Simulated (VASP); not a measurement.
# Si (Fd-3m) in VASP: notebook

The runs below take Si through timeev, with PBE.

Program: VASP 6.6.1. These are calculated values, not measurements. Logs are shortened: lines on timing, memory, paths and dates and some standing lists are left out, and cuts for length are marked.

### Step 1. The structure

The structure is cubic, space group Fd-3m (No. 227). The conventional cell has a = 5.444 Å, b = 5.444 Å, c = 5.444 Å, α = 90.00°, β = 90.00°, γ = 90.00°. Around Si (site symmetry -43m) lie 4 Si at 2.36 Å.

### Step 2. Timeev, PBE

File POSCAR:

```
Si
1.0
    0.0000000000      2.7218511865      2.7218511865
    2.7218511865      0.0000000000      2.7218511865
    2.7218511865      2.7218511865      0.0000000000
Si
2
Direct
    0.5000000000      0.5000000000      0.5000000000
    0.7500000000      0.7500000000      0.7500000000
```

File INCAR.step1:

```
PREC = Accurate
ENCUT = 250
ISMEAR = 0
SIGMA = 0.02
EDIFF = 1E-7
LASPH = T
KPAR = 4
LWAVE = T
LCHARG = F
LOPTICS = T
ALGO = Normal
NBANDS = 16
NEDOS = 2000
CSHIFT = 0.1
GGA = PE
```

File INCAR.step2:

```
PREC = Accurate
ENCUT = 250
ISMEAR = 0
SIGMA = 0.02
LASPH = T
KPAR = 4
LWAVE = F
LCHARG = F
ALGO = TIMEEV
NBANDS = 16
NBANDSO = 4
NBANDSV = 8
IEPSILON = 1
NELM = 1000
CSHIFT = 0.2
OMEGAMAX = 14
LHARTREE = T
LADDER = F
LFXC = T
ISTART = 1
GGA = PE
```

File KPOINTS:

```
Automatic mesh
0
Gamma
  3 3 3
  0 0 0
```

Potentials or basis: VASP PAW PBE potentials, release 64 (Si_GW).

Launch:

```
> cat potpaw_PBE.64/Si_GW/POTCAR > POTCAR
> cp INCAR.step1 INCAR
> mpirun -np 4 vasp_std > vasp.out
> cp INCAR.step2 INCAR
> mpirun -np 4 vasp_std > vasp.out
```

OUTCAR:

```text
PREC = Accurate
   ENCUT = 250
   ISMEAR = 0
   LASPH = T

   NBANDSO = 4

   NBANDSV = 8
   NELM = 1000

   CSHIFT = 0.2

   OMEGAMAX = 14

   LHARTREE = T

   LADDER = F

   LFXC = T
   ISTART = 1
   GGA = PE

 Found      4 irreducible k-points:

 Following reciprocal coordinates:
            Coordinates               Weight
  0.000000  0.000000  0.000000      1.000000
  0.333333  0.000000  0.000000      8.000000
  0.333333  0.333333  0.000000      6.000000
 -0.333333  0.333333  0.000000     12.000000
   k-points           NKPTS =      4   k-points in BZ     NKDIM =      4   number of bands    NBANDS=     16
   number of dos      NEDOS =    301   number of ions     NIONS =      2
   total plane-waves  NPLWV =   8000
   dimension x,y,z NGX =    20 NGY =   20 NGZ =   20
   dimension x,y,z NGXF=    40 NGYF=   40 NGZF=   40
   ions per type =               2
   NGX,Y,Z   is equivalent  to a cutoff of   8.64,  8.64,  8.64 a.u.
   NGXF,Y,Z  is equivalent  to a cutoff of  17.28, 17.28, 17.28 a.u.
 SYSTEM =  unknown system
   PREC   = accura    normal or accurate (medium, high low for compatibility)
   ISTART =      1    job   : 0-new  1-cont  2-samecut
   ICHARG =      0    charge: 1-file 2-atom 10-const
   ISPIN  =      1    spin polarized calculation?
   LNONCOLLINEAR =      F non collinear calculations
   LSORBIT =      F    spin-orbit coupling
   LASPH  =      T    aspherical Exc in radial PAW
   ENCUT  =  250.0 eV  18.37 Ry    4.29 a.u.   4.96  4.96  4.96*2*pi/ulx,y,z
   NELM   =   1000;   NELMIN=  2; NELMDL=  0     # of ELM steps
   EDIFF  = 0.1E-03   stopping-criterion for ELM
   LREAL  =      F    real-space projection
   EDIFFG = 0.1E-02   stopping-criterion for IOM
   NSW    =      0    number of steps for IOM
   IBRION =     -1    ionic relax: 0-MD 1-quasi-New 2-CG
   NFREE  =      0    steps in history (QN), initial steepest desc. (CG)
   ISIF   =      2    stress and relaxation
   ISYM   =      2    0-nonsym 1-usesym 2-fastsym
   POTIM  = 0.5000    time-step for ionic-motion
   TEBEG  =    0.0;   TEEND  =   0.0 temperature during run

   SCALEE = 1.0000    scale energy and forces
   PSTRESS=    0.0 pullay stress
   NELECT =       8.0000    total number of electrons
   NUPDOWN=      -1.0000    fix difference up-down
   EMIN   =  10.00;   EMAX   =-10.00  energy-range for DOS
   EFERMI =   0.00;   METHOD = LEGACY
   ISMEAR =     0;   SIGMA  =   0.02  broadening in eV -4-tet -1-fermi 0-gaus
   EFERMI_NEDOS =   21; number of points for ismear=-14 and -15
   IALGO  =     38    algorithm
   IMIX   =      4    mixing-type and parameters
     AMIX     =   0.40;   BMIX     =  1.00
     AMIX_MAG =   1.60;   BMIX_MAG =  1.00
  volume/ion in A,a.u.               =      20.16       136.08
  Fermi-wavevector in a.u.,A,eV,Ry     =   0.954766  1.804247 12.402783  0.911579
  Thomas-Fermi vector in A             =   2.083543
   LORBIT       =      0    0 simple, 1 ext, 2 COOP (PROOUT), +10 PAW based schemes
   GGA     = PE    functional components
   LHFCALC =     F    Hartree Fock is set to
   AEXX    =    0.0000 exact exchange contribution
   IVDW    =     0    specifies the selected vdW correction
   LEPSILON=     F    determine dielectric tensor
   LRPA    =     F    only Hartree local field effects (RPA)

   CSHIFT  =0.2000    complex shift for real part using Kramers Kronig

   OMEGAMAX=  14.0    maximum frequency

   LFXC                =     T    include DFT xc kernel in TD-HF and W

   LADDER              =     F    particle hole ladder diagrams for BSE/TD-HF and W (Nano-quanta)
   LRPAFORCE           =     F    calculate RPA forces

   LHARTREE            =     T    include Hartree terms (bubbles-RPA) in BSE/TD-HF

   IBSE                =     2    BSE modus: 0 exact, 1 time-evolution (store matrix), 10 time-evolution (implicit)

   KPOINT              =    -1   0   0   0    k-point index at which BSE equation is solved (and G at which response is eval.)

   LTRIPLET            =     F    triplet instead of singlet excitation (BSE only)

   ENCUTGW             =  -1.6    cutoff for response function in eV
   ENCUTGWSOFT         =  -1.6    soft cutoff for Coulomb kernel in GW response function in eV
   ENCUTLF             =  -1.0    cutoff for local field effects

   SCISSOR             =   0.0    scissor correction

   NOMEGA              =     0    number of frequencies

   NBANDSO             =     4    number of bands for electron-hole treatment (occupied)

   NBANDSV             =     8    number of bands for electron-hole treatment (virtual)
   NELMGW              =     1    number of iterations in solving QP/BSE equation
   NELMHF              =     1    number of iterations in the inner HF iteration

   ANTIRES             =     0    antiresonant part (0) no TDA (1) w=0 exact (2) accurate

   OMEGAMAX            =  14.0    maximum frequency

   CSHIFT              =   0.2    complex shift used in evaluation of response functions

   LSPECTRAL           =     F    use spectral functions
   NKREDLFX            =     1    NKREDLFY  =   1   NKREDLFZ  =   1
 non-spin polarized calculation
 Gauss-broadening in eV      SIGMA  =   0.02
  energy-cutoff  :      250.00
  volume of cell :       40.33
 maximum number of plane-waves:       375
   NGX =  9   NGY =  9   NGZ =  9

 Bands included in the BSE

 VB(min)=    1  VB(max)=    4

 CB(min)=    5  CB(max)=   12
```

Wall time 62 s (4 MPI ranks of AMD EPYC 7R43 (Zen 3), shared host); peak memory 0.09 GiB.

These settings aren't checked as converged: the numbers below hold their error.

Results:

```
Band gap on the k mesh : 0.70 eV, indirect (least direct gap 2.52 eV)
```

Caveat: the k mesh is coarse (spacing up to 0.67 Å⁻¹), so the values aren't converged; an odd mesh through Γ misses points on the zone boundary, where band edges often lie.

### Step 3. Timeev, PBE

POSCAR is that of step 2.

INCAR.step1 is that of step 2.

INCAR.step2, as its differences from that of step 2:

```diff
@@ -11,3 +11,3 @@
 NBANDSO = 4
-NBANDSV = 8
+NBANDSV = 2
 IEPSILON = 1
@@ -15,3 +15,3 @@
 CSHIFT = 0.2
-OMEGAMAX = 14
+OMEGAMAX = 20
 LHARTREE = T
```

KPOINTS is that of step 2.

Potentials or basis: VASP PAW PBE potentials, release 64 (Si_GW).

Launch:

```
> cat potpaw_PBE.64/Si_GW/POTCAR > POTCAR
> cp INCAR.step1 INCAR
> mpirun -np 4 vasp_std > vasp.out
> cp INCAR.step2 INCAR
> mpirun -np 4 vasp_std > vasp.out
```

OUTCAR:

```text
PREC = Accurate
   ENCUT = 250
   ISMEAR = 0
   LASPH = T

   NBANDSO = 4

   NBANDSV = 2
   NELM = 1000

   CSHIFT = 0.2

   OMEGAMAX = 20

   LHARTREE = T

   LADDER = F

   LFXC = T
   ISTART = 1
   GGA = PE

 Found      4 irreducible k-points:

 Following reciprocal coordinates:
            Coordinates               Weight
  0.000000  0.000000  0.000000      1.000000
  0.333333  0.000000  0.000000      8.000000
  0.333333  0.333333  0.000000      6.000000
 -0.333333  0.333333  0.000000     12.000000
   k-points           NKPTS =      4   k-points in BZ     NKDIM =      4   number of bands    NBANDS=     16
   number of dos      NEDOS =    301   number of ions     NIONS =      2
   total plane-waves  NPLWV =   8000
   dimension x,y,z NGX =    20 NGY =   20 NGZ =   20
   dimension x,y,z NGXF=    40 NGYF=   40 NGZF=   40
   ions per type =               2
   NGX,Y,Z   is equivalent  to a cutoff of   8.64,  8.64,  8.64 a.u.
   NGXF,Y,Z  is equivalent  to a cutoff of  17.28, 17.28, 17.28 a.u.
 SYSTEM =  unknown system
   PREC   = accura    normal or accurate (medium, high low for compatibility)
   ISTART =      1    job   : 0-new  1-cont  2-samecut
   ICHARG =      0    charge: 1-file 2-atom 10-const
   ISPIN  =      1    spin polarized calculation?
   LNONCOLLINEAR =      F non collinear calculations
   LSORBIT =      F    spin-orbit coupling
   LASPH  =      T    aspherical Exc in radial PAW
   ENCUT  =  250.0 eV  18.37 Ry    4.29 a.u.   4.96  4.96  4.96*2*pi/ulx,y,z
   NELM   =   1000;   NELMIN=  2; NELMDL=  0     # of ELM steps
   EDIFF  = 0.1E-03   stopping-criterion for ELM
   LREAL  =      F    real-space projection
   EDIFFG = 0.1E-02   stopping-criterion for IOM
   NSW    =      0    number of steps for IOM
   IBRION =     -1    ionic relax: 0-MD 1-quasi-New 2-CG
   NFREE  =      0    steps in history (QN), initial steepest desc. (CG)
   ISIF   =      2    stress and relaxation
   ISYM   =      2    0-nonsym 1-usesym 2-fastsym
   POTIM  = 0.5000    time-step for ionic-motion
   TEBEG  =    0.0;   TEEND  =   0.0 temperature during run

   SCALEE = 1.0000    scale energy and forces
   PSTRESS=    0.0 pullay stress
   NELECT =       8.0000    total number of electrons
   NUPDOWN=      -1.0000    fix difference up-down
   EMIN   =  10.00;   EMAX   =-10.00  energy-range for DOS
   EFERMI =   0.00;   METHOD = LEGACY
   ISMEAR =     0;   SIGMA  =   0.02  broadening in eV -4-tet -1-fermi 0-gaus
   EFERMI_NEDOS =   21; number of points for ismear=-14 and -15
   IALGO  =     38    algorithm
   IMIX   =      4    mixing-type and parameters
     AMIX     =   0.40;   BMIX     =  1.00
     AMIX_MAG =   1.60;   BMIX_MAG =  1.00
  volume/ion in A,a.u.               =      20.16       136.08
  Fermi-wavevector in a.u.,A,eV,Ry     =   0.954766  1.804247 12.402783  0.911579
  Thomas-Fermi vector in A             =   2.083543
   LORBIT       =      0    0 simple, 1 ext, 2 COOP (PROOUT), +10 PAW based schemes
   GGA     = PE    functional components
   LHFCALC =     F    Hartree Fock is set to
   AEXX    =    0.0000 exact exchange contribution
   IVDW    =     0    specifies the selected vdW correction
   LEPSILON=     F    determine dielectric tensor
   LRPA    =     F    only Hartree local field effects (RPA)

   CSHIFT  =0.2000    complex shift for real part using Kramers Kronig

   OMEGAMAX=  20.0    maximum frequency

   LFXC                =     T    include DFT xc kernel in TD-HF and W

   LADDER              =     F    particle hole ladder diagrams for BSE/TD-HF and W (Nano-quanta)
   LRPAFORCE           =     F    calculate RPA forces

   LHARTREE            =     T    include Hartree terms (bubbles-RPA) in BSE/TD-HF

   IBSE                =     2    BSE modus: 0 exact, 1 time-evolution (store matrix), 10 time-evolution (implicit)

   KPOINT              =    -1   0   0   0    k-point index at which BSE equation is solved (and G at which response is eval.)

   LTRIPLET            =     F    triplet instead of singlet excitation (BSE only)

   ENCUTGW             =  -1.6    cutoff for response function in eV
   ENCUTGWSOFT         =  -1.6    soft cutoff for Coulomb kernel in GW response function in eV
   ENCUTLF             =  -1.0    cutoff for local field effects

   SCISSOR             =   0.0    scissor correction

   NOMEGA              =     0    number of frequencies

   NBANDSO             =     4    number of bands for electron-hole treatment (occupied)

   NBANDSV             =     2    number of bands for electron-hole treatment (virtual)
   NELMGW              =     1    number of iterations in solving QP/BSE equation
   NELMHF              =     1    number of iterations in the inner HF iteration

   ANTIRES             =     0    antiresonant part (0) no TDA (1) w=0 exact (2) accurate

   OMEGAMAX            =  20.0    maximum frequency

   CSHIFT              =   0.2    complex shift used in evaluation of response functions

   LSPECTRAL           =     F    use spectral functions
   NKREDLFX            =     1    NKREDLFY  =   1   NKREDLFZ  =   1
 non-spin polarized calculation
 Gauss-broadening in eV      SIGMA  =   0.02
  energy-cutoff  :      250.00
  volume of cell :       40.33
 maximum number of plane-waves:       375
   NGX =  9   NGY =  9   NGZ =  9

 Bands included in the BSE

 VB(min)=    1  VB(max)=    4

 CB(min)=    5  CB(max)=    6
```

OUTCAR.step1:

```text
PREC = Accurate
   ENCUT = 250
   ISMEAR = 0
   EDIFF = 1E-7
   LASPH = T
[... 520 lines left out ...]
  --------------------------------------------------------------------------------------------------------------
     0.00000    34.01199    34.01199    34.01199    -0.00000    -0.00000     0.00000
     0.42231    34.64754    34.64754    34.64754    -0.00000    -0.00000     0.00000
     0.84462    36.73509    36.73509    36.73509    -0.00000    -0.00000     0.00000
     1.26693    40.95118    40.95118    40.95118    -0.00000    -0.00000     0.00000
     1.68923    49.23742    49.23742    49.23742    -0.00000    -0.00000     0.00000
     2.11154    68.76366    68.76366    68.76366    -0.00000    -0.00000     0.00000
[... 92 lines left out ...]
    41.38623     0.76610     0.76610     0.76610     0.00000     0.00000    -0.00000
    41.80854     0.77089     0.77089     0.77089     0.00000     0.00000    -0.00000
```

OSZICAR.step1:

```text
N       E                     dE             d eps       ncg     rms          rms(c)
DAV:   1    -0.152877540674E+00   -0.15288E+00   -0.20447E+03   184   0.233E+02
DAV:   2    -0.101982134262E+02   -0.10045E+02   -0.96214E+01   176   0.491E+01
DAV:   3    -0.104489416973E+02   -0.25073E+00   -0.25060E+00   168   0.646E+00
DAV:   4    -0.104530112321E+02   -0.40695E-02   -0.40691E-02   184   0.930E-01
DAV:   5    -0.104530944576E+02   -0.83225E-04   -0.83225E-04   168   0.112E-01    0.334E+00
DAV:   6    -0.102868938279E+02    0.16620E+00   -0.69585E-02   160   0.826E-01    0.199E+00
DAV:   7    -0.102121169405E+02    0.74777E-01   -0.13976E-01   168   0.125E+00    0.173E-01
DAV:   8    -0.102152087485E+02   -0.30918E-02   -0.89476E-03   144   0.386E-01    0.304E-02
DAV:   9    -0.102153540294E+02   -0.14528E-03   -0.14466E-04   192   0.559E-02    0.193E-02
DAV:  10    -0.102153912693E+02   -0.37240E-04   -0.39085E-05   144   0.262E-02    0.248E-03
DAV:  11    -0.102153906879E+02    0.58148E-06   -0.24532E-06   192   0.636E-03    0.974E-04
DAV:  12    -0.102153906146E+02    0.73273E-07   -0.15382E-07   152   0.172E-03
   1 F= -.10215391E+02 E0= -.10215391E+02  d E =-.151912E-14
 imaginary and real dielectric function
```

Wall time 87 s (4 MPI ranks of AMD EPYC 7R43 (Zen 3), shared host); peak memory 0.09 GiB.

These settings aren't checked as converged: the numbers below hold their error.

Results:

| Property | Result |
| --- | --- |
| Band gap on the k mesh | 0.70 eV, indirect (least direct gap 2.52 eV) |

Caveat: the k mesh is coarse (spacing up to 0.67 Å⁻¹), so the values aren't converged; an odd mesh through Γ misses points on the zone boundary, where band edges often lie.

### Step 4. Timeev, PBE

POSCAR is that of step 3.

INCAR.step1 is that of step 3.

INCAR.step2, as its differences from that of step 3:

```diff
@@ -11,3 +11,3 @@
 NBANDSO = 4
-NBANDSV = 2
+NBANDSV = 4
 IEPSILON = 1
```

KPOINTS is that of step 3.

Potentials or basis: VASP PAW PBE potentials, release 64 (Si_GW).

Launch:

```
> cat potpaw_PBE.64/Si_GW/POTCAR > POTCAR
> cp INCAR.step1 INCAR
> mpirun -np 4 vasp_std > vasp.out
> cp INCAR.step2 INCAR
> mpirun -np 4 vasp_std > vasp.out
```

OUTCAR:

```text
PREC = Accurate
   ENCUT = 250
   ISMEAR = 0
   LASPH = T

   NBANDSO = 4

   NBANDSV = 4
   NELM = 1000

   CSHIFT = 0.2

   OMEGAMAX = 20

   LHARTREE = T

   LADDER = F

   LFXC = T
   ISTART = 1
   GGA = PE

 Found      4 irreducible k-points:

 Following reciprocal coordinates:
            Coordinates               Weight
  0.000000  0.000000  0.000000      1.000000
  0.333333  0.000000  0.000000      8.000000
  0.333333  0.333333  0.000000      6.000000
 -0.333333  0.333333  0.000000     12.000000
   k-points           NKPTS =      4   k-points in BZ     NKDIM =      4   number of bands    NBANDS=     16
   number of dos      NEDOS =    301   number of ions     NIONS =      2
[... 45 lines left out ...]
   AEXX    =    0.0000 exact exchange contribution
   IVDW    =     0    specifies the selected vdW correction
   LEPSILON=     F    determine dielectric tensor
   LRPA    =     F    only Hartree local field effects (RPA)

   CSHIFT  =0.2000    complex shift for real part using Kramers Kronig

   OMEGAMAX=  20.0    maximum frequency

   LFXC                =     T    include DFT xc kernel in TD-HF and W

   LADDER              =     F    particle hole ladder diagrams for BSE/TD-HF and W (Nano-quanta)
   LRPAFORCE           =     F    calculate RPA forces

   LHARTREE            =     T    include Hartree terms (bubbles-RPA) in BSE/TD-HF

   IBSE                =     2    BSE modus: 0 exact, 1 time-evolution (store matrix), 10 time-evolution (implicit)

   KPOINT              =    -1   0   0   0    k-point index at which BSE equation is solved (and G at which response is eval.)

   LTRIPLET            =     F    triplet instead of singlet excitation (BSE only)

   ENCUTGW             =  -1.6    cutoff for response function in eV
   ENCUTGWSOFT         =  -1.6    soft cutoff for Coulomb kernel in GW response function in eV
   ENCUTLF             =  -1.0    cutoff for local field effects

   SCISSOR             =   0.0    scissor correction

   NOMEGA              =     0    number of frequencies

   NBANDSO             =     4    number of bands for electron-hole treatment (occupied)

   NBANDSV             =     4    number of bands for electron-hole treatment (virtual)
   NELMGW              =     1    number of iterations in solving QP/BSE equation
   NELMHF              =     1    number of iterations in the inner HF iteration

   ANTIRES             =     0    antiresonant part (0) no TDA (1) w=0 exact (2) accurate

   OMEGAMAX            =  20.0    maximum frequency

   CSHIFT              =   0.2    complex shift used in evaluation of response functions

   LSPECTRAL           =     F    use spectral functions
   NKREDLFX            =     1    NKREDLFY  =   1   NKREDLFZ  =   1
 non-spin polarized calculation
 Gauss-broadening in eV      SIGMA  =   0.02
  energy-cutoff  :      250.00
  volume of cell :       40.33
 maximum number of plane-waves:       375
   NGX =  9   NGY =  9   NGZ =  9

 Bands included in the BSE

 VB(min)=    1  VB(max)=    4

 CB(min)=    5  CB(max)=    8
```

OSZICAR.step1:

```text
N       E                     dE             d eps       ncg     rms          rms(c)
DAV:   1    -0.152877540674E+00   -0.15288E+00   -0.20447E+03   184   0.233E+02
DAV:   2    -0.101982134262E+02   -0.10045E+02   -0.96214E+01   176   0.491E+01
DAV:   3    -0.104489416973E+02   -0.25073E+00   -0.25060E+00   168   0.646E+00
DAV:   4    -0.104530112321E+02   -0.40695E-02   -0.40691E-02   184   0.930E-01
DAV:   5    -0.104530944576E+02   -0.83225E-04   -0.83225E-04   168   0.112E-01    0.334E+00
DAV:   6    -0.102868938279E+02    0.16620E+00   -0.69585E-02   160   0.826E-01    0.199E+00
DAV:   7    -0.102121169405E+02    0.74777E-01   -0.13976E-01   168   0.125E+00    0.173E-01
DAV:   8    -0.102152087485E+02   -0.30918E-02   -0.89476E-03   144   0.386E-01    0.304E-02
DAV:   9    -0.102153540294E+02   -0.14528E-03   -0.14466E-04   192   0.559E-02    0.193E-02
DAV:  10    -0.102153912693E+02   -0.37240E-04   -0.39085E-05   144   0.262E-02    0.248E-03
DAV:  11    -0.102153906879E+02    0.58148E-06   -0.24532E-06   192   0.636E-03    0.974E-04
DAV:  12    -0.102153906146E+02    0.73273E-07   -0.15382E-07   152   0.172E-03
   1 F= -.10215391E+02 E0= -.10215391E+02  d E =-.151912E-14
 imaginary and real dielectric function
```

It took 87 s on 4 MPI ranks of AMD EPYC 7R43 (Zen 3), shared host; peak memory 0.09 GiB.

What came out:

```yaml
Band_gap_on_the_k_mesh: 0.70 eV, indirect (least direct gap 2.52 eV)
```

Caveat: the k mesh is coarse (spacing up to 0.67 Å⁻¹), so the values aren't converged; an odd mesh through Γ misses points on the zone boundary, where band edges often lie. PBE gaps usually lie below the measured ones, often by a third to a half.
